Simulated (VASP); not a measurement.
# KRb2RhF6 (Fm-3m) in VASP: a series of runs, part 2 of 2

VASP 6.6.1. Earlier steps stand in the parts before.

### Step 4. Relaxation of the atoms, r2SCAN

This run uses another cell than the first one, of 18.36 Å³/atom.

The input, POSCAR:

```
KRb2RhF6
1.0
    0.0000000000      4.5107812000      4.5107812000
    4.5107812000      0.0000000000      4.5107812000
    4.5107812000      4.5107812000      0.0000000000
K Rb Rh F
1 2 1 6
Direct
    0.5000000000      0.5000000000      0.5000000000
    0.2500000000      0.2500000000      0.2500000000
    0.7500000000      0.7500000000      0.7500000000
    0.0000000000      0.0000000000      0.0000000000
    0.7776053400      0.2223946600      0.2223946600
    0.2223946600      0.7776053400      0.2223946600
    0.2223946600      0.7776053400      0.7776053400
    0.7776053400      0.2223946600      0.7776053400
    0.2223946600      0.2223946600      0.7776053400
    0.7776053400      0.7776053400      0.2223946600
```

The input, INCAR.step1:

```
ALGO     = Normal         # electronic algorithm
EDIFF    = 1E-5           # SCF threshold, eV
EDIFFG   = -0.01          # ionic threshold
ENCUT    = 580            # plane-wave cutoff, eV
GGA      = PE             # functional
GGA_COMPAT= F            
IBRION   = 2              # ionic algorithm
ISMEAR   = -1             # smearing method
KPAR     = 4            
LASPH    = T              # aspherical terms in the spheres
LCHARG   = F              # write CHGCAR
LREAL    = F              # projectors in reciprocal space
LWAVE    = T              # write WAVECAR
NELM     = 120            # most SCF steps
NELMIN   = 4            
NSW      = 100            # ionic steps
PREC     = Accurate       # precision mode
SIGMA    = 0.02           # smearing width, eV
```

The input, INCAR.step2:

```
ALGO     = Normal         # electronic algorithm
EDIFF    = 1E-7           # SCF threshold, eV
EDIFFG   = -0.01          # ionic threshold
ENCUT    = 580            # plane-wave cutoff, eV
GGA_COMPAT= F            
IBRION   = 2              # ionic algorithm
ISIF     = 2              # what is computed and relaxed
ISMEAR   = -1             # smearing method
ISTART   = 1            
KPAR     = 4            
LASPH    = T              # aspherical terms in the spheres
LCHARG   = F              # write CHGCAR
LMIXTAU  = T            
LREAL    = F              # projectors in reciprocal space
LWAVE    = F              # write WAVECAR
METAGGA  = R2SCAN         # meta-GGA
NELM     = 120            # most SCF steps
NELMIN   = 4            
NSW      = 50             # ionic steps
PREC     = Accurate       # precision mode
SIGMA    = 0.02           # smearing width, eV
```

The input, KPOINTS:

```
k-points
0
Gamma
  6 6 6
```

Potentials or basis: VASP PAW PBE potentials, release 64 (K_sv, Rb_sv, Rh_pv, F).

Launch:

```console
> cat potpaw_PBE.64/K_sv/POTCAR potpaw_PBE.64/Rb_sv/POTCAR potpaw_PBE.64/Rh_pv/POTCAR potpaw_PBE.64/F/POTCAR > POTCAR
> cp INCAR.step1 INCAR
> mpirun -np 4 vasp_std > vasp.out
> cp INCAR.step2 INCAR
> mpirun -np 4 vasp_std > vasp.out
```

OUTCAR:

```text
EDIFF = 1E-7
   EDIFFG = -0.01
   ENCUT = 580
   IBRION = 2
   ISIF = 2
   ISMEAR = -1
   ISTART = 1
   LASPH = T
   LREAL = F
   METAGGA = R2SCAN
   NELM = 120
   NELMIN = 4
   NSW = 50
   PREC = Accurate

 ion  position               nearest neighbor table
   1  0.500  0.500  0.500-   5 2.50   6 2.50   7 2.50   8 2.50   9 2.50  10 2.50   2 3.91   2 3.91
                             2 3.91   3 3.91   2 3.91   3 3.91   3 3.91   3 3.91
   2  0.250  0.250  0.250-   5 3.20   8 3.20  10 3.20   6 3.20   7 3.20  10 3.20   7 3.20   8 3.20
                             9 3.20   5 3.20   6 3.20   9 3.20   1 3.91   4 3.91   4 3.91   4 3.91
   3  0.750  0.750  0.750-   7 3.20   8 3.20  10 3.20   5 3.20   6 3.20  10 3.20   5 3.20   8 3.20
                             9 3.20   6 3.20   7 3.20   9 3.20   4 3.91   1 3.91   1 3.91   4 3.91
   4  0.000  0.000  0.000-   5 2.01   6 2.01   7 2.01   8 2.01   9 2.01  10 2.01   3 3.91   3 3.91
                             2 3.91   3 3.91   3 3.91   2 3.91   2 3.91   2 3.91
   5  0.778  0.222  0.222-   4 2.01   1 2.50   3 3.20   2 3.20   3 3.20   2 3.20
   6  0.222  0.778  0.222-   4 2.01   1 2.50   3 3.20   2 3.20   3 3.20   2 3.20
   7  0.222  0.778  0.778-   4 2.01   1 2.50   3 3.20   3 3.20   2 3.20   2 3.20
   8  0.778  0.222  0.778-   4 2.01   1 2.50   3 3.20   3 3.20   2 3.20   2 3.20
   9  0.222  0.222  0.778-   4 2.01   1 2.50   3 3.20   2 3.20   3 3.20   2 3.20
  10  0.778  0.778  0.222-   4 2.01   1 2.50   3 3.20   3 3.20   2 3.20   2 3.20

  LATTYP: Found a face centered cubic cell.
 ALAT       =     9.0215624000

  Lattice vectors:

 A1 = (   0.0000000000,   4.5107812000,   4.5107812000)
 A2 = (   4.5107812000,   0.0000000000,   4.5107812000)
[... 180 lines left out ...]
  ---------------------------------------------------
  free energy    TOTEN  =      -102.78262322 eV

  energy without entropy =     -102.78262322  energy(sigma->0) =     -102.78262322

------------------------ aborting loop because EDIFF is reached ----------------------------------------

  FORCE on cell =-STRESS in cart. coord.  units (eV):
  Direction    XX          YY          ZZ          XY          YZ          ZX
  --------------------------------------------------------------------------------------
  -------------------------------------------------------------------------------------
  Total       -2.5158909     -2.5158909     -2.5158909      0.0000000      0.0000000     -0.0000000
  in kB      -21.9592299    -21.9592299    -21.9592299      0.0000000      0.0000000     -0.0000000
  external PRESSURE =     -21.9592299 kB  Pullay stress =       0.0000000 kB
[... 75 lines left out ...]
--------------------------------------- Ionic step        3  -------------------------------------------

 number of electron      83.9999958 magnetization

 Free energy of the ion-electron system (eV)
  ---------------------------------------------------
  ext. energy  EPLUGINS =         0.00000000
  ---------------------------------------------------
  free energy    TOTEN  =      -102.79399436 eV

  energy without entropy =     -102.79399436  energy(sigma->0) =     -102.79399436

 E-fermi :   0.4574     XC(G=0):  -9.1769

 val. band max:       -0.0611396693   @ k =   0.5000   0.5000   0.0000
 cond. band min:       2.6499889082   @ k =   0.5000   0.5000   0.0000
 fundamental gap:      2.7111285774
 Fermi energy:         0.4574027487

 k-point     1 :       0.0000    0.0000    0.0000
  band No.  band energies     occupation
      1     -47.5447      2.00000
      2     -47.5447      2.00000
      3     -47.5447      2.00000
      4     -29.3547      2.00000
      5     -26.4970      2.00000
      6     -26.4653      2.00000
[... 874 lines left out ...]
  FREE ENERGIE OF THE ION-ELECTRON SYSTEM (eV)
  ---------------------------------------------------
  free  energy   TOTEN  =      -102.7939943618 eV

  energy  without entropy=     -102.7939943618  energy(sigma->0) =     -102.79399436

 reached required accuracy - stopping structural energy minimisation
```

OUTCAR.step1:

```text
EDIFF = 1E-5
   EDIFFG = -0.01
   ENCUT = 580
   GGA = PE
   IBRION = 2
   ISMEAR = -1
   LASPH = T
   LREAL = F
   NELM = 120
[... 1148 lines left out ...]
      4.51078      4.51078      2.00182        -0.000000      0.000000      0.004395
      4.51078      4.51078      7.01974        -0.000000      0.000000     -0.004395
 -----------------------------------------------------------------------------------
    total drift:                                0.000000      0.000000     -0.000000

  FREE ENERGIE OF THE ION-ELECTRON SYSTEM (eV)
  ---------------------------------------------------
  free  energy   TOTEN  =       -44.8536818241 eV

  energy  without entropy=      -44.8536818241  energy(sigma->0) =      -44.85368182

 reached required accuracy - stopping structural energy minimisation
```

OSZICAR.step1:

```text
N       E                     dE             d eps       ncg     rms          rms(c)
DAV:   1     0.760003394539E+03    0.76000E+03   -0.49259E+04  1712   0.175E+03
DAV:   2     0.401076099161E+01   -0.75599E+03   -0.73768E+03  1898   0.429E+02
DAV:   3    -0.489525793795E+02   -0.52963E+02   -0.52723E+02  2032   0.115E+02
DAV:   4    -0.515059684946E+02   -0.25534E+01   -0.25499E+01  2672   0.178E+01
DAV:   5    -0.515434681095E+02   -0.37500E-01   -0.37495E-01  2096   0.210E+00    0.254E+01
DAV:   6    -0.453105538812E+02    0.62329E+01   -0.33834E+01  1662   0.332E+01    0.134E+01
DAV:   7    -0.449102762003E+02    0.40028E+00   -0.37569E+00  1824   0.134E+01    0.991E+00
DAV:   8    -0.448468850974E+02    0.63391E-01   -0.42834E-01  1856   0.424E+00    0.128E+00
DAV:   9    -0.448512230970E+02   -0.43380E-02   -0.68196E-02  2168   0.126E+00    0.330E-01
DAV:  10    -0.448526267098E+02   -0.14036E-02   -0.11456E-02  2298   0.711E-01    0.142E-01
DAV:  11    -0.448522634117E+02    0.36330E-03   -0.20190E-03  1912   0.294E-01    0.533E-02
DAV:  12    -0.448523559609E+02   -0.92549E-04   -0.23960E-04  2054   0.786E-02    0.148E-02
DAV:  13    -0.448523613257E+02   -0.53649E-05   -0.23586E-05  1632   0.293E-02
   1 F= -.44852361E+02 E0= -.44852361E+02  d E =-.448524E+02
       N       E                     dE             d eps       ncg     rms          rms(c)
DAV:   1    -0.448523049730E+02    0.50988E-04   -0.91635E-01  1636   0.476E+00    0.412E-01
DAV:   2    -0.448537999817E+02   -0.14950E-02   -0.16748E-02  1822   0.611E-01    0.256E-01
DAV:   3    -0.448536841439E+02    0.11584E-03   -0.33020E-04  2022   0.112E-01    0.854E-02
DAV:   4    -0.448536818241E+02    0.23198E-05   -0.94099E-05  1876   0.524E-02
   2 F= -.44853682E+02 E0= -.44853682E+02  d E =-.132050E-02
```

Run time: 7.1 min. Hardware: 4 MPI ranks of Intel Xeon Platinum 8559C (Emerald Rapids), shared host; peak memory 0.51 GiB.

Results:

| Property | Result |
| --- | --- |
| Free energy | -102.7940 eV |
| Energy gained by relaxing | 1.1 meV/atom |
| Ionic steps | 3 |
| Pressure after relaxing | -1.6 GPa |
| Band gap on the k mesh | 2.71 eV |

The path:
```
step  energy change (eV)  largest force (eV/Å)  pressure (GPa)
   1              0.0000                0.2732           -2.20
   2             -0.0114                0.0115           -1.60
   3             -0.0114                0.0007           -1.58
```

Final structure:
```
CELL_PARAMETERS angstrom
0.00000 4.51078 4.51078
4.51078 0.00000 4.51078
4.51078 4.51078 0.00000
ATOMIC_POSITIONS crystal
K 0.50000 0.50000 0.50000
Rb 0.25000 0.25000 0.25000
Rb 0.75000 0.75000 0.75000
Rh 0.00000 0.00000 0.00000
F 0.77913 0.22087 0.22087
F 0.22087 0.77913 0.22087
F 0.22087 0.77913 0.77913
F 0.77913 0.22087 0.77913
F 0.22087 0.22087 0.77913
F 0.77913 0.77913 0.22087
```

Levels at points of the mesh, in eV from the valence-band top:
| k point | band 38 | band 39 | band 40 | band 41 | band 42 | band 43 | band 44 | band 45 | band 46 | band 47 |
| --- | --- | --- | --- | --- | --- | --- | --- | --- | --- | --- |
| (0.00, 0.00, 0.00) | -2.98 | -2.98 | -0.11 | -0.11 | -0.11 | 2.85 | 2.85 | 4.43 | 7.03 | 7.03 |
| (0.50, 0.00, 0.00) | -3.09 | -3.07 | -0.07 | -0.05 | -0.05 | 2.96 | 2.96 | 6.44 | 6.44 | 8.09 |
| (0.50, 0.50, 0.00) | -3.22 | -2.99 | -0.15 | 0.00 | 0.00 | 2.71 | 2.86 | 6.44 | 7.32 | 7.52 |

Caveat: the PAW data sets were made with another functional, which shifts forces and pressure a little. A k mesh can miss the band edges.

### Step 5. Relaxation of the atoms, r2SCAN

This run uses another cell than the first one, of 16.94 Å³/atom.

POSCAR: that of step 4 with these lines changed.

```diff
@@ -2,5 +2,5 @@
 1.0
-    0.0000000000      4.5107812000      4.5107812000
-    4.5107812000      0.0000000000      4.5107812000
-    4.5107812000      4.5107812000      0.0000000000
+    0.0000000000      4.3920208500      4.3920208500
+    4.3920208500      0.0000000000      4.3920208500
+    4.3920208500      4.3920208500      0.0000000000
 K Rb Rh F
```

The input, INCAR.step1:

```
PREC = Accurate
ENCUT = 580
ISMEAR = -1
SIGMA = 0.02
LREAL = F
LASPH = T
NELM = 120
GGA = PE
ALGO = Normal
EDIFF = 1E-5
LWAVE = T
LCHARG = F
GGA_COMPAT = F
IBRION = 2
EDIFFG = -0.01
NELMIN = 4
NSW = 100
KPAR = 4
```

The input, INCAR.step2:

```
PREC = Accurate
ENCUT = 580
EDIFF = 1E-7
ISMEAR = -1
SIGMA = 0.02
LREAL = F
LASPH = T
NELM = 120
ALGO = Normal
ISIF = 2
LWAVE = F
LCHARG = F
METAGGA = R2SCAN
LMIXTAU = T
IBRION = 2
NSW = 50
EDIFFG = -0.01
ISTART = 1
GGA_COMPAT = F
NELMIN = 4
KPAR = 4
```

The input, KPOINTS:

```
regular mesh
0
Gamma
  6 6 6
```

Potentials or basis: VASP PAW PBE potentials, release 64 (K_sv, Rb_sv, Rh_pv, F).

Launch:

```console
> cat potpaw_PBE.64/K_sv/POTCAR potpaw_PBE.64/Rb_sv/POTCAR potpaw_PBE.64/Rh_pv/POTCAR potpaw_PBE.64/F/POTCAR > POTCAR
> cp INCAR.step1 INCAR
> mpirun -np 4 vasp_std > vasp.out
> cp INCAR.step2 INCAR
> mpirun -np 4 vasp_std > vasp.out
```

OUTCAR:

```text
PREC = Accurate
   ENCUT = 580
   EDIFF = 1E-7
   ISMEAR = -1
   LREAL = F
   LASPH = T
   NELM = 120
   ISIF = 2
   METAGGA = R2SCAN
   IBRION = 2
   NSW = 50
   EDIFFG = -0.01
   ISTART = 1
   NELMIN = 4

 ion  position               nearest neighbor table
   1  0.500  0.500  0.500-   5 2.44   6 2.44   7 2.44   8 2.44   9 2.44  10 2.44   2 3.80   2 3.80
                             2 3.80   3 3.80   2 3.80   3 3.80   3 3.80   3 3.80
   2  0.250  0.250  0.250-   5 3.12   8 3.12  10 3.12   6 3.12   7 3.12  10 3.12   7 3.12   8 3.12
                             9 3.12   5 3.12   6 3.12   9 3.12   1 3.80   4 3.80   4 3.80   4 3.80
   3  0.750  0.750  0.750-   7 3.12   8 3.12  10 3.12   5 3.12   6 3.12  10 3.12   5 3.12   8 3.12
                             9 3.12   6 3.12   7 3.12   9 3.12   4 3.80   1 3.80   1 3.80   4 3.80
   4  0.000  0.000  0.000-   5 1.95   6 1.95   7 1.95   8 1.95   9 1.95  10 1.95   3 3.80   3 3.80
                             2 3.80   3 3.80   3 3.80   2 3.80   2 3.80   2 3.80
   5  0.778  0.222  0.222-   4 1.95   1 2.44   3 3.12   2 3.12   3 3.12   2 3.12
   6  0.222  0.778  0.222-   4 1.95   1 2.44   3 3.12   2 3.12   3 3.12   2 3.12
   7  0.222  0.778  0.778-   4 1.95   1 2.44   3 3.12   3 3.12   2 3.12   2 3.12
   8  0.778  0.222  0.778-   4 1.95   1 2.44   3 3.12   3 3.12   2 3.12   2 3.12
   9  0.222  0.222  0.778-   4 1.95   1 2.44   3 3.12   2 3.12   3 3.12   2 3.12
  10  0.778  0.778  0.222-   4 1.95   1 2.44   3 3.12   3 3.12   2 3.12   2 3.12

  LATTYP: Found a face centered cubic cell.
[... 183 lines left out ...]

 Free energy of the ion-electron system (eV)
  ---------------------------------------------------
  ext. energy  EPLUGINS =         0.00000000
  ---------------------------------------------------
  free energy    TOTEN  =      -102.74003218 eV

  energy without entropy =     -102.74003218  energy(sigma->0) =     -102.74003218

------------------------ aborting loop because EDIFF is reached ----------------------------------------

  FORCE on cell =-STRESS in cart. coord.  units (eV):
  Direction    XX          YY          ZZ          XY          YZ          ZX
  --------------------------------------------------------------------------------------
  -------------------------------------------------------------------------------------
  Total        3.1793835      3.1793835      3.1793835     -0.0000000      0.0000000      0.0000000
  in kB       30.0628616     30.0628616     30.0628616     -0.0000000      0.0000000      0.0000000
  external PRESSURE =      30.0628616 kB  Pullay stress =       0.0000000 kB
[... 75 lines left out ...]
--------------------------------------- Ionic step        3  -------------------------------------------

 number of electron      83.9999978 magnetization

 Free energy of the ion-electron system (eV)
  ---------------------------------------------------
  ext. energy  EPLUGINS =         0.00000000
  ---------------------------------------------------
  free energy    TOTEN  =      -102.76651199 eV

  energy without entropy =     -102.76651199  energy(sigma->0) =     -102.76651199

 E-fermi :   0.9180     XC(G=0):  -9.6184

 val. band max:        0.3687511274   @ k =   0.5000   0.5000   0.0000
 cond. band min:       3.2152677490   @ k =   0.5000   0.5000   0.0000
 fundamental gap:      2.8465166216
 Fermi energy:         0.9179671176

 k-point     1 :       0.0000    0.0000    0.0000
  band No.  band energies     occupation
      1     -47.1594      2.00000
      2     -47.1594      2.00000
      3     -47.1594      2.00000
      4     -28.6097      2.00000
      5     -25.9560      2.00000
      6     -25.9041      2.00000
[... 874 lines left out ...]
  FREE ENERGIE OF THE ION-ELECTRON SYSTEM (eV)
  ---------------------------------------------------
  free  energy   TOTEN  =      -102.7665119939 eV

  energy  without entropy=     -102.7665119939  energy(sigma->0) =     -102.76651199

 reached required accuracy - stopping structural energy minimisation
```

OUTCAR.step1:

```text
PREC = Accurate
   ENCUT = 580
   ISMEAR = -1
   LREAL = F
   LASPH = T
   NELM = 120
   GGA = PE
   EDIFF = 1E-5
   IBRION = 2
   EDIFFG = -0.01
   NELMIN = 4
[... 310 lines left out ...]
 cond. band min:       3.1036801541   @ k =   0.5000   0.5000   0.0000
 fundamental gap:      2.2221042194
 Fermi energy:         1.4052972183

 k-point     1 :       0.0000    0.0000    0.0000
  band No.  band energies     occupation
      1     -45.3997      2.00000
      2     -45.3996      2.00000
      3     -45.3996      2.00000
      4     -27.0941      2.00000
      5     -24.7587      2.00000
      6     -24.7136      2.00000
[... 874 lines left out ...]
  FREE ENERGIE OF THE ION-ELECTRON SYSTEM (eV)
  ---------------------------------------------------
  free  energy   TOTEN  =       -44.6359584660 eV

  energy  without entropy=      -44.6359584660  energy(sigma->0) =      -44.63595847

 reached required accuracy - stopping structural energy minimisation
```

Wall time 9.5 min (4 MPI ranks of AMD EPYC 9R45 (Zen 5), shared host); peak memory 0.49 GiB.

What came out:

- Free energy: -102.7665 eV
- Energy gained by relaxing: 2.6 meV/atom
- Ionic steps: 3
- Pressure after relaxing: 2.0 GPa
- Band gap on the k mesh: 2.85 eV

Step by step:
| step | energy change (eV) | largest force (eV/Å) | pressure (GPa) |
| --- | --- | --- | --- |
| 1 | 0.0000 | 0.4689 | 3.01 |
| 2 | -0.0256 | 0.0839 | 1.78 |
| 3 | -0.0265 | 0.0003 | 1.96 |

Final structure:
```xyz
10
Lattice="0.0000 4.3920 4.3920 4.3920 0.0000 4.3920 4.3920 4.3920 0.0000" Properties=species:S:1:pos:R:3 pbc="T T T"
K     4.3920    4.3920    4.3920
Rb    2.1960    2.1960    2.1960
Rb    6.5880    6.5880    6.5880
Rh    0.0000    0.0000    0.0000
F     1.9726    4.3920    4.3920
F     4.3920    1.9726    4.3920
F     6.8115    4.3920    4.3920
F     4.3920    6.8115    4.3920
F     4.3920    4.3920    1.9726
F     4.3920    4.3920    6.8115
```

Caveat: the PAW data sets were made with another functional, which shifts forces and pressure a little. A k mesh can miss the band edges.

### Step 6. Summary

```csv
task,cell,cutoff (eV),gap on the mesh (eV),pressure (GPa),largest force (eV/Å)
single point,"a = 6.254 Å, angles 60.0°, 10 atoms, atomic positions A",660,2.82,1.0,0.07
single point,"a = 6.296 Å, angles 60.0°, 10 atoms, atomic positions B",660,2.79,0.0,0.07
relaxation of the atoms,"atoms relaxed from a = 6.379 Å, angles 60.0°, 10 atoms, atomic positions B",580,2.71,-1.6,-
relaxation of the atoms,"atoms relaxed from a = 6.211 Å, angles 60.0°, 10 atoms, atomic positions B",580,2.85,2.0,-
```

Alike in all rows: level r2SCAN; potentials or basis VASP PAW PBE potentials, release 64 (K_sv, Rb_sv, Rh_pv, F); no spin polarisation; k mesh 6 × 6 × 6; smearing fermi-dirac 0.02 eV.

Caveats: the PAW data sets were made with another functional, which shifts forces and pressure a little.

Total energies depend on the potentials used, so only differences within one code and one set of settings carry meaning.
